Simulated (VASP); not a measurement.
# Hf2Zr3 in VASP: further runs

The runs below take Hf2Zr3 through work function, core levels, with PBE, RPBE+U, revPBE+D4+U.

Program: VASP 6.6.1. These are calculated values, not measurements. Logs are shortened: lines on timing, memory, paths and dates and some standing lists are left out, and cuts for length are marked.

## Step 1: The cell of the first run

The cell holds a slab with vacuum, 5 atoms: a = 3.219 Å, b = 3.219 Å, c = 25.200 Å, α = 90.00°, β = 90.00°, γ = 120.00°.

## Step 2: Work function, PBE (the (0 0 1) slab of HfZr, cut from the database cell, not relaxed)

INCAR

```
PREC = Accurate ; ENCUT = 520
EDIFF = 1E-7 ; ISMEAR = 0
SIGMA = 0.05 ; LREAL = F
LASPH = T ; NELM = 80
ALGO = Normal ; ISIF = 2
LWAVE = F ; LCHARG = T
LDIPOL = T ; IDIPOL = 3
DIPOL = 0.5 0.5 0.500 ; GGA = PE
LELF = T ; LVHAR = T
LVACPOTAV = T
```

KPOINTS

```
regular mesh
0
Gamma
  10 10 1
```

POSCAR

```
Hf2Zr3
1.0
    3.2188335234      0.0000000000      0.0000000000
   -1.6094167617      2.7875916018      0.0000000000
    0.0000000000      0.0000000000     25.2001790372
Zr Hf
3 2
Direct
    0.0000000000      0.0000000000      0.2976169332
    0.0000000000      0.0000000000      0.5000000000
    0.0000000000      0.0000000000      0.7023830668
    0.3333333300      0.6666666600      0.3988084666
    0.3333333300      0.6666666600      0.6011915334
```

Potentials or basis: VASP PAW PBE potentials, release 64 (Zr_sv, Hf_pv).

Launch:

```console
cat potpaw_PBE.64/Zr_sv/POTCAR potpaw_PBE.64/Hf_pv/POTCAR > POTCAR
mpirun -np 1 vasp_std > vasp.out
```

OUTCAR:

```text
PREC = Accurate
   ENCUT = 520
   EDIFF = 1E-7
   ISMEAR = 0
   LREAL = F
   LASPH = T
   NELM = 80
   ISIF = 2
   GGA = PE

 ion  position               nearest neighbor table
   1  0.000  0.000  0.298-   4 3.16   4 3.16   4 3.16
   2  0.000  0.000  0.500-   4 3.16   5 3.16   4 3.16   5 3.16   4 3.16   5 3.16
   3  0.000  0.000  0.702-   5 3.16   5 3.16   5 3.16
   4  0.333  0.667  0.399-   2 3.16   1 3.16   2 3.16   2 3.16   1 3.16   1 3.16
   5  0.333  0.667  0.601-   2 3.16   3 3.16   2 3.16   2 3.16   3 3.16   3 3.16

  LATTYP: Found a hexagonal cell.
 ALAT       =     3.2188335234
 C/A-ratio  =     7.8289786825

  Lattice vectors:

 A1 = (   3.2188335234,   0.0000000000,   0.0000000000)
 A2 = (  -1.6094167617,   2.7875916018,   0.0000000000)
 A3 = (   0.0000000000,   0.0000000000,  25.2001790372)

Analysis of symmetry for initial positions (statically):
=====================================================================
 Subroutine PRICEL returns:
 Original cell was already a primitive cell.

 Routine SETGRP: Setting up the symmetry group for a
 hexagonal supercell.

 Subroutine GETGRP returns: Found 12 space group operations
 (whereof 12 operations were pure point group operations)
 out of a pool of 24 trial point group operations.

The static configuration has the point symmetry D_3h.

Analysis of symmetry for dynamics (positions and initial velocities):
=====================================================================
 Subroutine PRICEL returns:
 Original cell was already a primitive cell.

 Routine SETGRP: Setting up the symmetry group for a
 hexagonal supercell.

 Subroutine GETGRP returns: Found 12 space group operations
 (whereof 12 operations were pure point group operations)
 out of a pool of 24 trial point group operations.

The dynamic configuration has the point symmetry D_3h.

 Subroutine INISYM returns: Found 12 space group operations
 (whereof 12 operations are pure point group operations),
 and found     1 'primitive' translations

----------------------------------------------------------------------------------------

                                     Primitive cell

  volume of cell :     226.1160

  direct lattice vectors                    reciprocal lattice vectors
     3.218833523  0.000000000  0.000000000     0.310671550  0.179366303  0.000000000
    -1.609416762  2.787591602  0.000000000     0.000000000  0.358732606  0.000000000
     0.000000000  0.000000000 25.200179037     0.000000000  0.000000000  0.039682258

  length of vectors
     3.218833523  3.218833523 25.200179037     0.358732606  0.358732606  0.039682258

  position of ions in fractional coordinates (direct lattice)
     0.000000000  0.000000000  0.297616933
     0.000000000  0.000000000  0.500000000
     0.000000000  0.000000000  0.702383067
     0.333333330  0.666666660  0.398808467
     0.333333330  0.666666660  0.601191533

  ion indices of the primitive-cell ions
   primitive index   ion index
                 1           1
                 2           2
                 3           3
                 4           4
                 5           5

----------------------------------------------------------------------------------------

 KPOINTS: regular mesh

Automatic generation of k-mesh.
 Grid dimensions read from file:
 generate k-points for:   10   10    1

 Generating k-lattice:

  Cartesian coordinates                     Fractional coordinates (reciprocal lattice)
     0.031067155  0.017936630  0.000000000     0.100000000 -0.000000000  0.000000000
     0.000000000  0.035873261  0.000000000     0.000000000  0.100000000  0.000000000
     0.000000000  0.000000000  0.039682258     0.000000000  0.000000000  1.000000000

  Length of vectors
     0.035873261  0.035873261  0.039682258

  Shift w.r.t. Gamma in fractional coordinates (k-lattice)
     0.000000000  0.000000000  0.000000000

 Subroutine IBZKPT returns following result:
 ===========================================

 Found     14 irreducible k-points:

 Following reciprocal coordinates:
            Coordinates               Weight
  0.000000  0.000000  0.000000      1.000000
  0.100000  0.000000  0.000000      6.000000
  0.200000  0.000000  0.000000      6.000000
  0.300000 -0.000000  0.000000      6.000000
  0.400000  0.000000  0.000000      6.000000
  0.500000  0.000000  0.000000      3.000000
  0.100000  0.100000  0.000000      6.000000
  0.200000  0.100000  0.000000     12.000000
  0.300000  0.100000  0.000000     12.000000
  0.400000  0.100000  0.000000     12.000000
  0.200000  0.200000  0.000000      6.000000
  0.300000  0.200000  0.000000     12.000000
  0.400000  0.200000  0.000000      6.000000
  0.300000  0.300000  0.000000      6.000000
   k-points           NKPTS =     14   k-points in BZ     NKDIM =     14   number of bands    NBANDS=     33
   number of dos      NEDOS =    301   number of ions     NIONS =      5
   total plane-waves  NPLWV = 110592
   dimension x,y,z NGX =    24 NGY =   24 NGZ =  192
   dimension x,y,z NGXF=    48 NGYF=   48 NGZF=  384
   ions per type =               3   2
   NGX,Y,Z   is equivalent  to a cutoff of  12.40, 12.40, 12.67 a.u.
   NGXF,Y,Z  is equivalent  to a cutoff of  24.79, 24.79, 25.33 a.u.
 SYSTEM =  unknown system
   PREC   = accura    normal or accurate (medium, high low for compatibility)
   ISTART =      0    job   : 0-new  1-cont  2-samecut
   ICHARG =      2    charge: 1-file 2-atom 10-const
   ISPIN  =      1    spin polarized calculation?
   LNONCOLLINEAR =      F non collinear calculations
   LSORBIT =      F    spin-orbit coupling
   LASPH  =      T    aspherical Exc in radial PAW
   ENCUT  =  520.0 eV  38.22 Ry    6.18 a.u.   5.98  5.98 46.86*2*pi/ulx,y,z
   NELM   =     80;   NELMIN=  2; NELMDL= -5     # of ELM steps
   EDIFF  = 0.1E-06   stopping-criterion for ELM
   LREAL  =      F    real-space projection
   EDIFFG = 0.1E-05   stopping-criterion for IOM
   NSW    =      0    number of steps for IOM
   IBRION =     -1    ionic relax: 0-MD 1-quasi-New 2-CG
   NFREE  =      0    steps in history (QN), initial steepest desc. (CG)
   ISIF   =      2    stress and relaxation
   ISYM   =      2    0-nonsym 1-usesym 2-fastsym
   POTIM  = 0.5000    time-step for ionic-motion
   TEBEG  =    0.0;   TEEND  =   0.0 temperature during run
   PSTRESS=    0.0 pullay stress
   NELECT =      56.0000    total number of electrons
   NUPDOWN=      -1.0000    fix difference up-down
   EMIN   =  10.00;   EMAX   =-10.00  energy-range for DOS
   EFERMI =   0.00;   METHOD = LEGACY
   ISMEAR =     0;   SIGMA  =   0.05  broadening in eV -4-tet -1-fermi 0-gaus
   EFERMI_NEDOS =   21; number of points for ismear=-14 and -15
   IALGO  =     38    algorithm
   IMIX   =      4    mixing-type and parameters
     AMIX     =   0.40;   BMIX     =  1.00
     AMIX_MAG =   1.60;   BMIX_MAG =  1.00
  volume/ion in A,a.u.               =      45.22       305.18
  Fermi-wavevector in a.u.,A,eV,Ry     =   1.028080  1.942790 14.380668  1.056949
  Thomas-Fermi vector in A             =   2.162058
   LORBIT       =      0    0 simple, 1 ext, 2 COOP (PROOUT), +10 PAW based schemes
   GGA     = PE    functional components
   LHFCALC =     F    Hartree Fock is set to
   AEXX    =    0.0000 exact exchange contribution
   IVDW    =     0    specifies the selected vdW correction
   LEPSILON=     F    determine dielectric tensor
   LRPA    =     F    only Hartree local field effects (RPA)
 non-spin polarized calculation
 Gauss-broadening in eV      SIGMA  =   0.05
  energy-cutoff  :      520.00
  volume of cell :      226.12
 maximum number of plane-waves:      6150
 NGX is ok and might be reduce to    24
   NGX = 11   NGY = 11   NGZ = 93

 dipolmoment           0.000000      0.000000      0.000000 electrons x Angstroem

 number of electron      56.0000003 magnetization

 dipolmoment           0.000000      0.000000     -0.000000 electrons x Angstroem

 Free energy of the ion-electron system (eV)
  ---------------------------------------------------
  ext. energy  EPLUGINS =         0.00000000
  ---------------------------------------------------
  free energy    TOTEN  =       -43.54356945 eV

  energy without entropy =      -43.53378478  energy(sigma->0) =      -43.53867712

 E-fermi :   1.7507     XC(G=0):  -6.4767

 val. band max:        1.7102799452   @ k =   0.4000   0.2000   0.0000
 cond. band min:       1.7614860141   @ k =   0.1000   0.1000   0.0000
 fundamental gap:      0.0512060689
 Fermi energy:         1.7507227195

 k-point     1 :       0.0000    0.0000    0.0000
  band No.  band energies     occupation
      1     -47.2444      2.00000
      2     -47.2444      2.00000
      3     -46.8254      2.00000
      4     -28.9137      2.00000
      5     -28.8919      2.00000
      6     -28.5518      2.00000
[... 25 lines left out ...]
     32       2.6582      0.00000
     33       2.7692      0.00000

 k-point     2 :       0.1000    0.0000    0.0000
  band No.  band energies     occupation
      1     -47.2362      2.00000
      2     -47.2362      2.00000
      3     -46.8170      2.00000
      4     -28.9041      2.00000
      5     -28.8848      2.00000
      6     -28.6041      2.00000
[... 25 lines left out ...]
     32       2.8644      0.00000
     33       2.8771      0.00000
[... 394 lines left out ...]
     32       2.2325      0.00000
     33       2.5717      0.00000

 k-point    14 :       0.3000    0.3000    0.0000
  band No.  band energies     occupation
      1     -47.1480      2.00000
      2     -47.1480      2.00000
      3     -46.7269      2.00000
      4     -28.9654      2.00000
      5     -28.9615      2.00000
      6     -28.8646      2.00000
[... 25 lines left out ...]
     32       2.0781      0.00000
     33       2.1067      0.00000

------------------------ aborting loop because EDIFF is reached ----------------------------------------

  FORCE on cell =-STRESS in cart. coord.  units (eV):
  Direction    XX          YY          ZZ          XY          YZ          ZX
  --------------------------------------------------------------------------------------
  -------------------------------------------------------------------------------------
  Total       -2.0149262     -2.0149262     -2.4000321      0.0000000      0.0000000      0.0000000
  in kB      -14.2770483    -14.2770483    -17.0057717      0.0000000      0.0000000      0.0000000
  external PRESSURE =     -15.1866227 kB  Pullay stress =       0.0000000 kB

 VOLUME and BASIS-vectors are now :
 -----------------------------------------------------------------------------
  energy-cutoff  :      520.00
  volume of cell :      226.12
      direct lattice vectors                 reciprocal lattice vectors
     3.218833523  0.000000000  0.000000000     0.310671550  0.179366303  0.000000000
    -1.609416762  2.787591602  0.000000000     0.000000000  0.358732606  0.000000000
     0.000000000  0.000000000 25.200179037     0.000000000  0.000000000  0.039682258

 POSITION                                       TOTAL-FORCE (eV/Angst)
 -----------------------------------------------------------------------------------
      0.00000      0.00000      7.50000        -0.000000      0.000000      0.601330
      0.00000      0.00000     12.60009        -0.000000      0.000000      0.000000
      0.00000      0.00000     17.70018        -0.000000     -0.000000     -0.601330
      0.00000      1.85839     10.05004         0.000000      0.000000     -0.738352
      0.00000      1.85839     15.15013         0.000000     -0.000000      0.738352
 -----------------------------------------------------------------------------------
    total drift:                               -0.000000      0.000010     -0.000000

  FREE ENERGIE OF THE ION-ELECTRON SYSTEM (eV)
  ---------------------------------------------------
  free  energy   TOTEN  =       -43.5435694510 eV

  energy  without entropy=      -43.5337847835  energy(sigma->0) =      -43.53867712

 vacuum level on the upper side and lower side of the slab         6.031         6.031
```

Run time: 2 min. Hardware: 1 thread of Intel Xeon 6975P-C (Granite Rapids), shared host; peak memory 0.37 GiB.

What came out:

```
Free energy                     : -43.5436 eV
Largest force                   : 0.738 eV/Å
Band gap on the k mesh          : none (metal or under the smearing width)
Work function of the upper face : 4.28 eV
Work function of the lower face : 4.28 eV
```

Forces in eV/Å, atoms in the order of the input:
```
Zr   0.000  0.000  0.601
Zr   0.000  0.000  0.000
Zr   0.000  0.000 -0.601
Hf   0.000  0.000 -0.738
Hf   0.000  0.000  0.738
```

The run has no spin-orbit coupling, so splittings on Hf are missing.

## Step 3: Work function, RPBE+U, spin-orbit coupling, no magnetisation (the (0 0 1) slab of HfZr, cut from the database cell, not relaxed)

INCAR

```
SYSTEM = Hf2Zr3
ALGO     = Normal         ! electronic algorithm
DIPOL    = 0.5 0.5 0.500
EDIFF    = 1E-6           ! SCF threshold, eV
ENCUT    = 520            ! plane-wave cutoff, eV
GGA      = RP             ! functional
GGA_COMPAT= .FALSE.      
IDIPOL   = 3            
ISIF     = 2              ! what is computed and relaxed
ISMEAR   = -1             ! smearing method
LASPH    = .TRUE.         ! aspherical terms in the spheres
LCHARG   = .TRUE.         ! write CHGCAR
LDAU     = .TRUE.         ! DFT+U
LDAUJ    = 0 0          
LDAUL    = 2 2            ! shell
LDAUPRINT= 1            
LDAUTYPE = 2            
LDAUU    = 2 4.5          ! U, eV
LDIPOL   = .TRUE.       
LMAXMIX  = 4              ! l up to which the mixer works
LORBIT   = 11             ! projections on sites
LREAL    = .FALSE.        ! projectors in reciprocal space
LSORBIT  = .TRUE.         ! spin-orbit coupling
LVACPOTAV= .TRUE.       
LVHAR    = .TRUE.       
LWAVE    = .FALSE.        ! write WAVECAR
MAGMOM   = 0 0 0 0 0 0 0 0 0 0 0 0 0 0 0 ! initial moments
NELM     = 80             ! most SCF steps
PREC     = Accurate       ! precision mode
SIGMA    = 0.05           ! smearing width, eV
```

KPOINTS

```
k-points
0
G
  7 7 1
  0 0 0
```

POSCAR is that of step 2.

Potentials or basis: VASP PAW PBE potentials, release 64 (Zr_sv, Hf_pv).

Launch:

```console
cat potpaw_PBE.64/Zr_sv/POTCAR potpaw_PBE.64/Hf_pv/POTCAR > POTCAR
mpirun -np 1 vasp_ncl > vasp.out
```

OUTCAR:

```text
SYSTEM = Hf2Zr3
   EDIFF = 1E-6
   ENCUT = 520
   GGA = RP
   ISIF = 2
   ISMEAR = -1
   LASPH = .TRUE.
   LORBIT = 11
   LREAL = .FALSE.
   LSORBIT = .TRUE.
   NELM = 80
   PREC = Accurate

 ion  position               nearest neighbor table
   1  0.000  0.000  0.298-   4 3.16   4 3.16   4 3.16
   2  0.000  0.000  0.500-   4 3.16   5 3.16   4 3.16   5 3.16   4 3.16   5 3.16
   3  0.000  0.000  0.702-   5 3.16   5 3.16   5 3.16
   4  0.333  0.667  0.399-   2 3.16   1 3.16   2 3.16   2 3.16   1 3.16   1 3.16
   5  0.333  0.667  0.601-   2 3.16   3 3.16   2 3.16   2 3.16   3 3.16   3 3.16

  LATTYP: Found a hexagonal cell.
 ALAT       =     3.2188335234
 C/A-ratio  =     7.8289786825

  Lattice vectors:

 A1 = (   3.2188335234,   0.0000000000,   0.0000000000)
 A2 = (  -1.6094167617,   2.7875916018,   0.0000000000)
 A3 = (   0.0000000000,   0.0000000000,  25.2001790372)

Analysis of symmetry for initial positions (statically):
=====================================================================
 Subroutine PRICEL returns:
 Original cell was already a primitive cell.

 Routine SETGRP: Setting up the symmetry group for a
 hexagonal supercell.
[... 1318 lines left out ...]
     0.0000000     0.0000000     0.0000000     0.0000000     0.0000000     0.0000000     0.0000000
     0.0000000     0.0000000     0.0000000     0.0000000     0.0000000     0.0000000     0.0000000
[... 69 lines left out ...]
 l=   2
     0.0000000    -0.0013828     0.0000000    -0.0013828    -0.0068665
    -0.0013828     0.0000000    -0.0053020    -0.0015299    -0.0013828
     0.0000000    -0.0053020     0.0000000    -0.0053020     0.0000000
    -0.0013828    -0.0015299    -0.0053020     0.0000000    -0.0013828
    -0.0068665    -0.0013828     0.0000000    -0.0013828     0.0000000
 l=   3
     0.0000000     0.0000000     0.0000000     0.0000000     0.0000000     0.0000000     0.0000000
     0.0000000     0.0000000     0.0000000     0.0000000     0.0000000     0.0000000     0.0000000
     0.0000000     0.0000000     0.0000000     0.0000000     0.0000000     0.0000000     0.0000000
     0.0000000     0.0000000     0.0000000     0.0000000     0.0000000     0.0000000     0.0000000
     0.0000000     0.0000000     0.0000000     0.0000000     0.0000000     0.0000000     0.0000000
     0.0000000     0.0000000     0.0000000     0.0000000     0.0000000     0.0000000     0.0000000
     0.0000000     0.0000000     0.0000000     0.0000000     0.0000000     0.0000000     0.0000000

 total charge

# of ion       s       p       d       tot
------------------------------------------
    1        2.244   5.954   1.507   9.705
    2        2.236   5.982   1.564   9.782
    3        2.244   5.954   1.507   9.705
    4        0.426   6.532   1.283   8.241
    5        0.426   6.532   1.283   8.241
--------------------------------------------------
tot          7.577  30.954   7.143  45.675

 magnetization (x)

# of ion       s       p       d       tot
------------------------------------------
    1        0.000   0.000   0.000   0.000
    2        0.000  -0.000  -0.000  -0.000
    3       -0.000   0.000  -0.000  -0.000
    4        0.000   0.000   0.000   0.000
    5        0.000  -0.000  -0.000  -0.000
--------------------------------------------------
tot          0.000   0.000  -0.000  -0.000

 magnetization (y)

# of ion       s       p       d       tot
------------------------------------------
    1        0.000   0.000   0.000   0.000
    2       -0.000   0.000   0.000   0.000
    3        0.000   0.000   0.000   0.000
    4        0.000   0.000   0.000   0.000
    5        0.000   0.000   0.000   0.000
--------------------------------------------------
tot         -0.000   0.000   0.000   0.000

 magnetization (z)

# of ion       s       p       d       tot
------------------------------------------
    1       -0.000   0.000  -0.000  -0.000
    2        0.000  -0.000   0.000  -0.000
    3       -0.000  -0.000  -0.000  -0.000
    4       -0.000   0.000   0.000   0.000
    5        0.000   0.000   0.000   0.000
--------------------------------------------------
tot         -0.000   0.000  -0.000  -0.000
```

OSZICAR:

```text
N       E                     dE             d eps       ncg     rms          rms(c)
DAV:   1     0.514754739382E+03    0.51475E+03   -0.29660E+04  1920   0.152E+03
DAV:   2     0.100755318552E+02   -0.50468E+03   -0.49498E+03  1812   0.446E+02
DAV:   3    -0.300806242704E+02   -0.40156E+02   -0.39029E+02  2392   0.852E+01
DAV:   4    -0.361615262393E+02   -0.60809E+01   -0.59961E+01  2832   0.278E+01
[... 26 lines left out ...]
DAV:  31    -0.336522773974E+02   -0.80899E-05   -0.91924E-07  1198   0.272E-03    0.995E-04
DAV:  32    -0.336522822741E+02   -0.48768E-05   -0.33037E-07  1100   0.149E-03    0.229E-03
DAV:  33    -0.336522840199E+02   -0.17457E-05   -0.16260E-07  1052   0.972E-04    0.118E-03
DAV:  34    -0.336522851510E+02   -0.11312E-05   -0.17252E-07  1046   0.927E-04    0.144E-03
DAV:  35    -0.336522854882E+02   -0.33723E-06   -0.82737E-08  1018   0.563E-04
   1 F= -.33652285E+02 E0= -.33621487E+02  d E =-.615976E-01  mag=     0.0000     0.0000     0.0000
```

Run time: 8.7 min. Hardware: 1 thread of Intel Xeon 6975P-C (Granite Rapids), shared host; peak memory 0.9 GiB.

Results:

```yaml
Free_energy: -33.6523 eV
Largest_force: 0.701 eV/Å
Valence_electrons_inside_the_program's_atomic_spheres: Zr 9.71, 9.78; Hf 8.24
Work_function_of_the_upper_face: 4.21 eV
Work_function_of_the_lower_face: 4.21 eV
```

Forces on the atoms (eV/Å):
```
Zr   0.000  0.000 -0.127
Zr   0.000  0.000  0.000
Zr   0.000  0.000  0.127
Hf   0.000  0.000 -0.701
Hf   0.000  0.000  0.701
```

Caveat: the PAW data sets were made with another functional, which shifts forces and pressure a little; the U is typed as a test and isn't derived for this compound.

(Part 1 of 2 ends here.)
